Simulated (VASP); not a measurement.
# The defect H_F in BaF2 (Fm-3m), part 5 of 11

Aim: the formation energy and local structure of the defect H_F in BaF2 (Fm-3m). The start is a computed cell from the Materials Project.

VASP 6.6.1, plane waves and PAW; the level of theory is named at each step.

So far. Step 2 (The host at zero pressure): The run ended after 3 ionic steps, 0.006 eV below its first step, once forces and stress met EDIFFG = -0.02. Step 4 (The perfect supercell): The perfect cell has a gap of 6.73 eV on this mesh, with its valence-band top at -2.205 eV, and charged states follow.

## (5) Relaxing the atoms

This step: PBEsol; plane waves and PAW (F) (VASP 6.6.1).

System of this step: F2. The cell holds 2 atoms: 2 F. Cell: a = 11.000 Å, b = 11.500 Å, c = 14.000 Å, α = 90.0°, β = 90.0°, γ = 90.0°. Vacuum lies along a, b and c.

The reference for F is the F2 molecule, relaxed in a box at the cutoff of the large cell.

Input file INCAR:

```
SYSTEM = F
PREC = Normal
ENCUT = 400
EDIFF = 1E-05
NELM = 120
ISMEAR = 0
SIGMA = 0.01
LREAL = Auto
ALGO = Fast
GGA = PS
NBANDS = 13
LORBIT = 11
LWAVE = .FALSE.
LCHARG = .FALSE.
NCORE = 4
IBRION = 2
NSW = 20
ISIF = 2
EDIFFG = -0.03
POTIM = 0.4
MAXMIX = 40
ISYM = 0
```

Input file POSCAR:

```
F
1.0
   11.0000000000      0.0000000000      0.0000000000
    0.0000000000     11.5000000000      0.0000000000
    0.0000000000      0.0000000000     14.0000000000
F
2
Direct
    0.5000000000      0.5000000000      0.4496428600
    0.5000000000      0.5000000000      0.5503571400
```

Input file KPOINTS:

```
Automatic mesh
0
Gamma
1 1 1
0 0 0
```

PAW data sets: F (PBE family, release 64).

The run is started by

```
> mpirun -np 4 vasp_gam
```

Log:

```text
[banner, memory and clock lines left out]
running    4 mpi-ranks, on    1 nodes
 distrk:  each k-point on    4 cores,    1 groups
 distr:  one band on    4 cores,    1 groups

 POSCAR found type information on POSCAR F
 POSCAR found :  1 types and       2 ions
|                                                                             |
|               ----> ADVICE to this user running VASP <----                  |
|                                                                             |
|     You have a (more or less) 'small supercell' and for smaller cells       |
|     it is recommended to use the reciprocal-space projection scheme!        |
|     The real-space optimization is not efficient for small cells and it     |
|     is also less accurate ...                                               |
|     Therefore, set LREAL=.FALSE. in the INCAR file.                         |
|                                                                             |

 [... a notice as in an earlier step ...]

 LDA part: xc-table for (Slater+PW92), standard interpolation
 POSCAR, INCAR and KPOINTS ok, starting setup
 FFT: planning ... GRIDC
 FFT: planning ... GRID_SOFT
 FFT: planning ... GRID
 WAVECAR not read
 entering main loop
       N       E                     dE             d eps       ncg     rms          rms(c)
DAV:   1     0.187404788922E+03    0.18740E+03   -0.29587E+03    34   0.491E+02
DAV:   2     0.581740913446E+02   -0.12923E+03   -0.12499E+03    52   0.973E+01
DAV:   3    -0.269629298316E+01   -0.60870E+02   -0.60539E+02    44   0.121E+02
DAV:   4    -0.473851293215E+01   -0.20422E+01   -0.20422E+01    34   0.289E+01
DAV:   5    -0.474175357722E+01   -0.32406E-02   -0.32395E-02    44   0.969E-01    0.796E+00
RMM:   6    -0.398478003516E+01    0.75697E+00   -0.26467E-01    26   0.443E+00    0.443E+00
RMM:   7    -0.381729021943E+01    0.16749E+00   -0.35585E-01    26   0.539E+00    0.509E-01
RMM:   8    -0.381352349306E+01    0.37667E-02   -0.19842E-02    26   0.134E+00    0.730E-02
RMM:   9    -0.381405037878E+01   -0.52689E-03   -0.16908E-03    26   0.362E-01    0.436E-02
RMM:  10    -0.381449327238E+01   -0.44289E-03   -0.35211E-04    26   0.164E-01    0.214E-02
RMM:  11    -0.381460661461E+01   -0.11334E-03   -0.58894E-05    25   0.583E-02    0.987E-03
RMM:  12    -0.381492689156E+01   -0.32028E-03   -0.85293E-05    25   0.648E-02    0.147E-02
RMM:  13    -0.381492436437E+01    0.25272E-05   -0.80028E-06    19   0.202E-02
   1 F= -.38149244E+01 E0= -.38149244E+01  d E =-.381492E+01
 curvature:   0.00 expect dE= 0.000E+00 dE for cont linesearch  0.000E+00
 trial: gam= 0.00000 g(F)=  0.246E-03 g(S)=  0.000E+00 ort = 0.000E+00 (trialstep = 0.100E+01)
 search vector abs. value=  0.246E-03
 bond charge predicted
       N       E                     dE             d eps       ncg     rms          rms(c)
DAV:   1    -0.381491626281E+01    0.10629E-04   -0.74358E-02    36   0.239E+00    0.881E-02
RMM:   2    -0.381477000793E+01    0.14625E-03   -0.76842E-04    26   0.250E-01    0.593E-02
RMM:   3    -0.381489980899E+01   -0.12980E-03   -0.41262E-04    26   0.174E-01    0.232E-02
RMM:   4    -0.381500542572E+01   -0.10562E-03   -0.26815E-05    22   0.421E-02    0.135E-02
RMM:   5    -0.381502215130E+01   -0.16726E-04   -0.58455E-06    19   0.198E-02    0.693E-03
RMM:   6    -0.381503055246E+01   -0.84012E-05   -0.71664E-06    19   0.205E-02
   2 F= -.38150306E+01 E0= -.38150306E+01  d E =-.106188E-03
 trial-energy change:   -0.000106  1 .order    0.000120   -0.000246    0.000487
 step:   0.3359(harm=  0.3359)  dis= 0.00073  next Energy=    -3.814966 (dE=-0.414E-04)
 bond charge predicted
       N       E                     dE             d eps       ncg     rms          rms(c)
DAV:   1    -0.381516753140E+01   -0.14538E-03   -0.32794E-02    26   0.159E+00    0.570E-02
RMM:   2    -0.381513213480E+01    0.35397E-04   -0.37494E-04    26   0.180E-01    0.766E-03
RMM:   3    -0.381516151313E+01   -0.29378E-04   -0.24010E-05    21   0.456E-02    0.215E-03
RMM:   4    -0.381517231383E+01   -0.10801E-04   -0.22878E-06    19   0.132E-02    0.467E-04
RMM:   5    -0.381518360515E+01   -0.11291E-04   -0.22167E-07    13   0.489E-03    0.471E-04
RMM:   6    -0.381518828981E+01   -0.46847E-05   -0.35650E-07    15   0.487E-03
   3 F= -.38151883E+01 E0= -.38151883E+01  d E =-.263925E-03
 curvature:  -0.17 expect dE=-0.130E-06 dE for cont linesearch -0.130E-06
 trial: gam=-0.05297 g(F)=  0.776E-06 g(S)=  0.000E+00 ort = 0.138E-04 (trialstep = 0.867E+00)
 search vector abs. value=  0.254E-08
 reached required accuracy - stopping structural energy minimisation
```

The job ended after 15 s (4 MPI ranks of Intel Xeon Platinum 8488C (Sapphire Rapids), shared host; peak memory 0.87 GiB).

Parts of OUTCAR (step 5):

```text
   k-points           NKPTS =      1   k-points in BZ     NKDIM =      1   number of bands    NBANDS=     13

   ENCUT  =  400.0 eV  29.40 Ry    5.42 a.u.  17.94 18.75 22.83*2*pi/ulx,y,z

   NELECT =      14.0000    total number of electrons

 E-fermi :  -9.2552

 k-point     1 :       0.0000    0.0000    0.0000
  band No.  band energies     occupation
    ...
      3     -15.4810      2.00000
      4     -12.7872      2.00000
      5     -12.7856      2.00000
      6      -9.3267      2.00000
      7      -9.3251      2.00000
      8      -5.8617      0.00000
      9      -0.2382      0.00000
     10       0.5204      0.00000
     11       0.6197      0.00000
     12       0.9465      0.00000
    ...

  Total       -2.9043978     -2.8369662     -1.8186330     -0.0000001     -0.0000010      0.0000005
  in kB       -2.6275327     -2.5665290     -1.6452696     -0.0000001     -0.0000009      0.0000004
  external PRESSURE =      -2.2797771 kB  Pullay stress =       0.0000000 kB

 POSITION                                       TOTAL-FORCE (eV/Angst)
 -----------------------------------------------------------------------------------
      5.50000      5.75000      6.29573         0.000000     -0.000001      0.003170
      5.50000      5.75000      7.70427        -0.000000      0.000001     -0.003170
 -----------------------------------------------------------------------------------
    total drift:                                0.000000     -0.000000     -0.000022

  FREE ENERGIE OF THE ION-ELECTRON SYSTEM (eV)
  ---------------------------------------------------
  free  energy   TOTEN  =        -3.8151882898 eV

  energy  without entropy=       -3.8151882898  energy(sigma->0) =       -3.81518829

[... 1 part as in an earlier step ...]

[... 7 further parts left out ...]
```

CONTCAR:

```
F
   1.00000000000000
    11.0000000000000000    0.0000000000000000    0.0000000000000000
     0.0000000000000000   11.5000000000000000    0.0000000000000000
     0.0000000000000000    0.0000000000000000   14.0000000000000000
  F
     2
Direct
     0.4999999904750765    0.5000000138961367    0.4496951609854450
     0.5000000095249235    0.4999999861038633    0.5503048390145551
```

No atom moved by 0.005 Å in the relaxation.

Numbers from this step:

| Item | Value |
| --- | --- |
| electronic cycles | 25 |
| electrons | 14 |
| free energy (TOTEN) | -3.815 eV |
| gap between the highest filled and lowest empty level | 3.463 eV |

The run ended after 3 ionic steps, 0.000 eV below its first step, once the forces on the free atoms met EDIFFG = -0.03.

Energy at zero smearing: -3.81519 eV.

## (6) Relaxing the atoms

This step: PBEsol; plane waves and PAW (H) (VASP 6.6.1).

System of this step: H2. The cell holds 2 atoms: 2 H. Its edges and angles: a = 11.000 Å, b = 11.500 Å, c = 13.000 Å, α = 90.0°, β = 90.0°, γ = 90.0°. Vacuum lies along a, b and c.

The reference for H is the H2 molecule, relaxed in a box at the cutoff of the large cell.

INCAR, as its differences from that of step 5:

```diff
@@ -1,2 +1,2 @@
-SYSTEM = F
+SYSTEM = H
 PREC = Normal
@@ -10,3 +10,3 @@
 GGA = PS
-NBANDS = 13
+NBANDS = 7
 LORBIT = 11
```

Input file POSCAR:

```
H
1.0
   11.0000000000      0.0000000000      0.0000000000
    0.0000000000     11.5000000000      0.0000000000
    0.0000000000      0.0000000000     13.0000000000
H
2
Direct
    0.5000000000      0.5000000000      0.4715384600
    0.5000000000      0.5000000000      0.5284615400
```

KPOINTS is that of step 5.

The projector-augmented-wave data sets are H (PBE family, release 64).

The run is started by

```
> mpirun -np 4 vasp_gam
```

Log:

```text
[banner, memory and clock lines left out]
running    4 mpi-ranks, on    1 nodes
 distrk:  each k-point on    4 cores,    1 groups
 distr:  one band on    4 cores,    1 groups

 POSCAR found type information on POSCAR H
 POSCAR found :  1 types and       2 ions
 [... a notice as in an earlier step ...]

 [... a notice as in an earlier step ...]

 LDA part: xc-table for (Slater+PW92), standard interpolation
 POSCAR, INCAR and KPOINTS ok, starting setup
 FFT: planning ... GRIDC
 FFT: planning ... GRID_SOFT
 FFT: planning ... GRID
 WAVECAR not read
 entering main loop
       N       E                     dE             d eps       ncg     rms          rms(c)
DAV:   1     0.220724065725E+01    0.22072E+01   -0.43846E+02    14   0.116E+02
DAV:   2    -0.650329266269E+01   -0.87105E+01   -0.87105E+01    14   0.339E+01
DAV:   3    -0.715565658535E+01   -0.65236E+00   -0.65236E+00    28   0.130E+01
DAV:   4    -0.715591276587E+01   -0.25618E-03   -0.25618E-03    14   0.291E-01
DAV:   5    -0.715591346983E+01   -0.70396E-06   -0.70396E-06    14   0.188E-02    0.442E+00
RMM:   6    -0.672324570478E+01    0.43267E+00   -0.15927E-01    14   0.151E+00    0.245E+00
RMM:   7    -0.649222575660E+01    0.23102E+00   -0.42060E-01    14   0.259E+00    0.319E-01
RMM:   8    -0.649713556651E+01   -0.49098E-02   -0.91743E-03    14   0.489E-01    0.313E-01
RMM:   9    -0.649236276385E+01    0.47728E-02   -0.59862E-03    14   0.343E-01    0.580E-02
RMM:  10    -0.649547439145E+01   -0.31116E-02   -0.32134E-03    14   0.223E-01    0.594E-02
RMM:  11    -0.649567541820E+01   -0.20103E-03   -0.16259E-04    14   0.669E-02    0.358E-02
RMM:  12    -0.649721292951E+01   -0.15375E-02   -0.42649E-04    14   0.744E-02    0.277E-02
RMM:  13    -0.649731558347E+01   -0.10265E-03   -0.17546E-05    14   0.170E-02    0.601E-03
RMM:  14    -0.649754805784E+01   -0.23247E-03   -0.22798E-05    14   0.179E-02    0.913E-03
RMM:  15    -0.649756264763E+01   -0.14590E-04   -0.18900E-06    13   0.508E-03    0.931E-04
RMM:  16    -0.649760502663E+01   -0.42379E-04   -0.14599E-06    13   0.466E-03    0.203E-03
RMM:  17    -0.649760909776E+01   -0.40711E-05    0.00000E+00    12   0.130E-03
   1 F= -.64976091E+01 E0= -.64976091E+01  d E =-.649761E+01
 curvature:   0.00 expect dE= 0.000E+00 dE for cont linesearch  0.000E+00
 trial: gam= 0.00000 g(F)=  0.349E-01 g(S)=  0.000E+00 ort = 0.000E+00 (trialstep = 0.100E+01)
 search vector abs. value=  0.349E-01
 bond charge predicted
       N       E                     dE             d eps       ncg     rms          rms(c)
DAV:   1    -0.649117614753E+01    0.64289E-02   -0.77549E-01    14   0.471E+00    0.417E-01
RMM:   2    -0.648845058516E+01    0.27256E-02   -0.17280E-03    14   0.256E-01    0.302E-01
RMM:   3    -0.648736424148E+01    0.10863E-02   -0.77071E-03    14   0.302E-01    0.591E-02
RMM:   4    -0.648745251189E+01   -0.88270E-04   -0.30805E-04    14   0.871E-02    0.184E-02
RMM:   5    -0.648754505362E+01   -0.92542E-04   -0.26817E-05    14   0.246E-02    0.294E-03
RMM:   6    -0.648759601383E+01   -0.50960E-04   -0.69836E-06    13   0.950E-03    0.545E-03
RMM:   7    -0.648760993057E+01   -0.13917E-04   -0.43510E-06    13   0.739E-03    0.401E-03
RMM:   8    -0.648762166774E+01   -0.11737E-04   -0.13244E-06    13   0.403E-03    0.389E-04
RMM:   9    -0.648762514764E+01   -0.34799E-05    0.00000E+00    12   0.113E-03
   2 F= -.64876251E+01 E0= -.64876251E+01  d E =0.998395E-02
 trial-energy change:    0.009984  1 .order    0.007671   -0.034859    0.050202
 step:   0.3717(harm=  0.4098)  dis= 0.00964  next Energy=    -6.503969 (dE=-0.636E-02)
 bond charge predicted
       N       E                     dE             d eps       ncg     rms          rms(c)
DAV:   1    -0.650527583270E+01   -0.17654E-01   -0.29861E-01    14   0.288E+00    0.253E-01
RMM:   2    -0.650393163414E+01    0.13442E-02   -0.39960E-03    14   0.242E-01    0.945E-03
RMM:   3    -0.650395585264E+01   -0.24219E-04   -0.12364E-04    14   0.549E-02    0.499E-03
RMM:   4    -0.650395576565E+01    0.86992E-07   -0.74845E-06    14   0.157E-02
   3 F= -.65039558E+01 E0= -.65039558E+01  d E =-.634667E-02
 curvature:  -0.20 expect dE=-0.164E-06 dE for cont linesearch -0.164E-06
 trial: gam= 0.00000 g(F)=  0.805E-06 g(S)=  0.000E+00 ort =-0.168E-03 (trialstep = 0.874E+00)
 search vector abs. value=  0.806E-06
 reached required accuracy - stopping structural energy minimisation
```

Wall time 13 s (4 MPI ranks); peak memory 0.81 GiB; 49 s of CPU time.

OUTCAR, selected parts (step 6):

```text
   k-points           NKPTS =      1   k-points in BZ     NKDIM =      1   number of bands    NBANDS=      7

   ENCUT  =  400.0 eV  29.40 Ry    5.42 a.u.  17.94 18.75 21.20*2*pi/ulx,y,z

   NELECT =       2.0000    total number of electrons

 E-fermi : -10.0486

 k-point     1 :       0.0000    0.0000    0.0000
  band No.  band energies     occupation
      1     -10.1146      2.00000
      2      -0.1184      0.00000
      3       0.2806      0.00000
      4       0.7801      0.00000
      5       0.7990      0.00000
      6       0.8726      0.00000
    ...

  Total       -0.1131294     -0.1109423     -0.1438531     -0.0000000      0.0000000      0.0000000
  in kB       -0.1102179     -0.1080871     -0.1401509     -0.0000000      0.0000000      0.0000000
  external PRESSURE =      -0.1194853 kB  Pullay stress =       0.0000000 kB

 POSITION                                       TOTAL-FORCE (eV/Angst)
 -----------------------------------------------------------------------------------
      5.50000      5.75000      6.12036        -0.000000     -0.000000      0.003230
      5.50000      5.75000      6.87964         0.000000      0.000000     -0.003230
 -----------------------------------------------------------------------------------
    total drift:                                0.000000      0.000000     -0.000013

  FREE ENERGIE OF THE ION-ELECTRON SYSTEM (eV)
  ---------------------------------------------------
  free  energy   TOTEN  =        -6.5039557656 eV

  energy  without entropy=       -6.5039557656  energy(sigma->0) =       -6.50395577

[... 2 parts as in an earlier step ...]

[... 6 further parts left out ...]
```

CONTCAR:

```
H
   1.00000000000000
    11.0000000000000000    0.0000000000000000    0.0000000000000000
     0.0000000000000000   11.5000000000000000    0.0000000000000000
     0.0000000000000000    0.0000000000000000   13.0000000000000000
  H
     2
Direct
     0.5000000000060869    0.5000000000126020    0.4707968581461214
     0.4999999999939131    0.4999999999873980    0.5292031418538785
```

Step by step:

| step | energy less that of the first step (eV) | largest force (eV/Å) |
| --- | --- | --- |
| 1 | 0.0000 | 0.6720 |
| 2 | 0.0100 | 0.9678 |
| 3 | -0.0063 | 0.0032 |

The relaxed structure:

```
H
1.0
    11.00000    0.00000    0.00000
     0.00000   11.50000    0.00000
     0.00000    0.00000   13.00000
H
2
Direct
  0.50000 0.50000 0.47080
  0.50000 0.50000 0.52920
```

This step gave:

- electronic cycles: 30
- electrons: 2
- free energy (TOTEN): -6.504 eV
- gap between the highest filled and lowest empty level: 9.996 eV

The run ended after 3 ionic steps, 0.006 eV below its first step, once the forces on the free atoms met EDIFFG = -0.03.

Energy at zero smearing: -6.50396 eV.

[end of part 5 of 11]

[Lines on the potential files, build, host, timing and source positions are cut from VASP's logs without a mark.]

[Logs are printed without paths, hosts, clocks, repeated set-up lines and the standing remarks that a program may print on its own settings, such as how far it seeks lower states.]

[Hosts, paths, dates, database ids (printed as entryN), source tags and the programs' standing remarks are cut or masked in the printed files.]

[In band tables of VASP the shares of atoms and orbitals are scaled to a sum of 1 inside the atoms' spheres.]

[Runs that stopped without an error message from VASP are left out.]
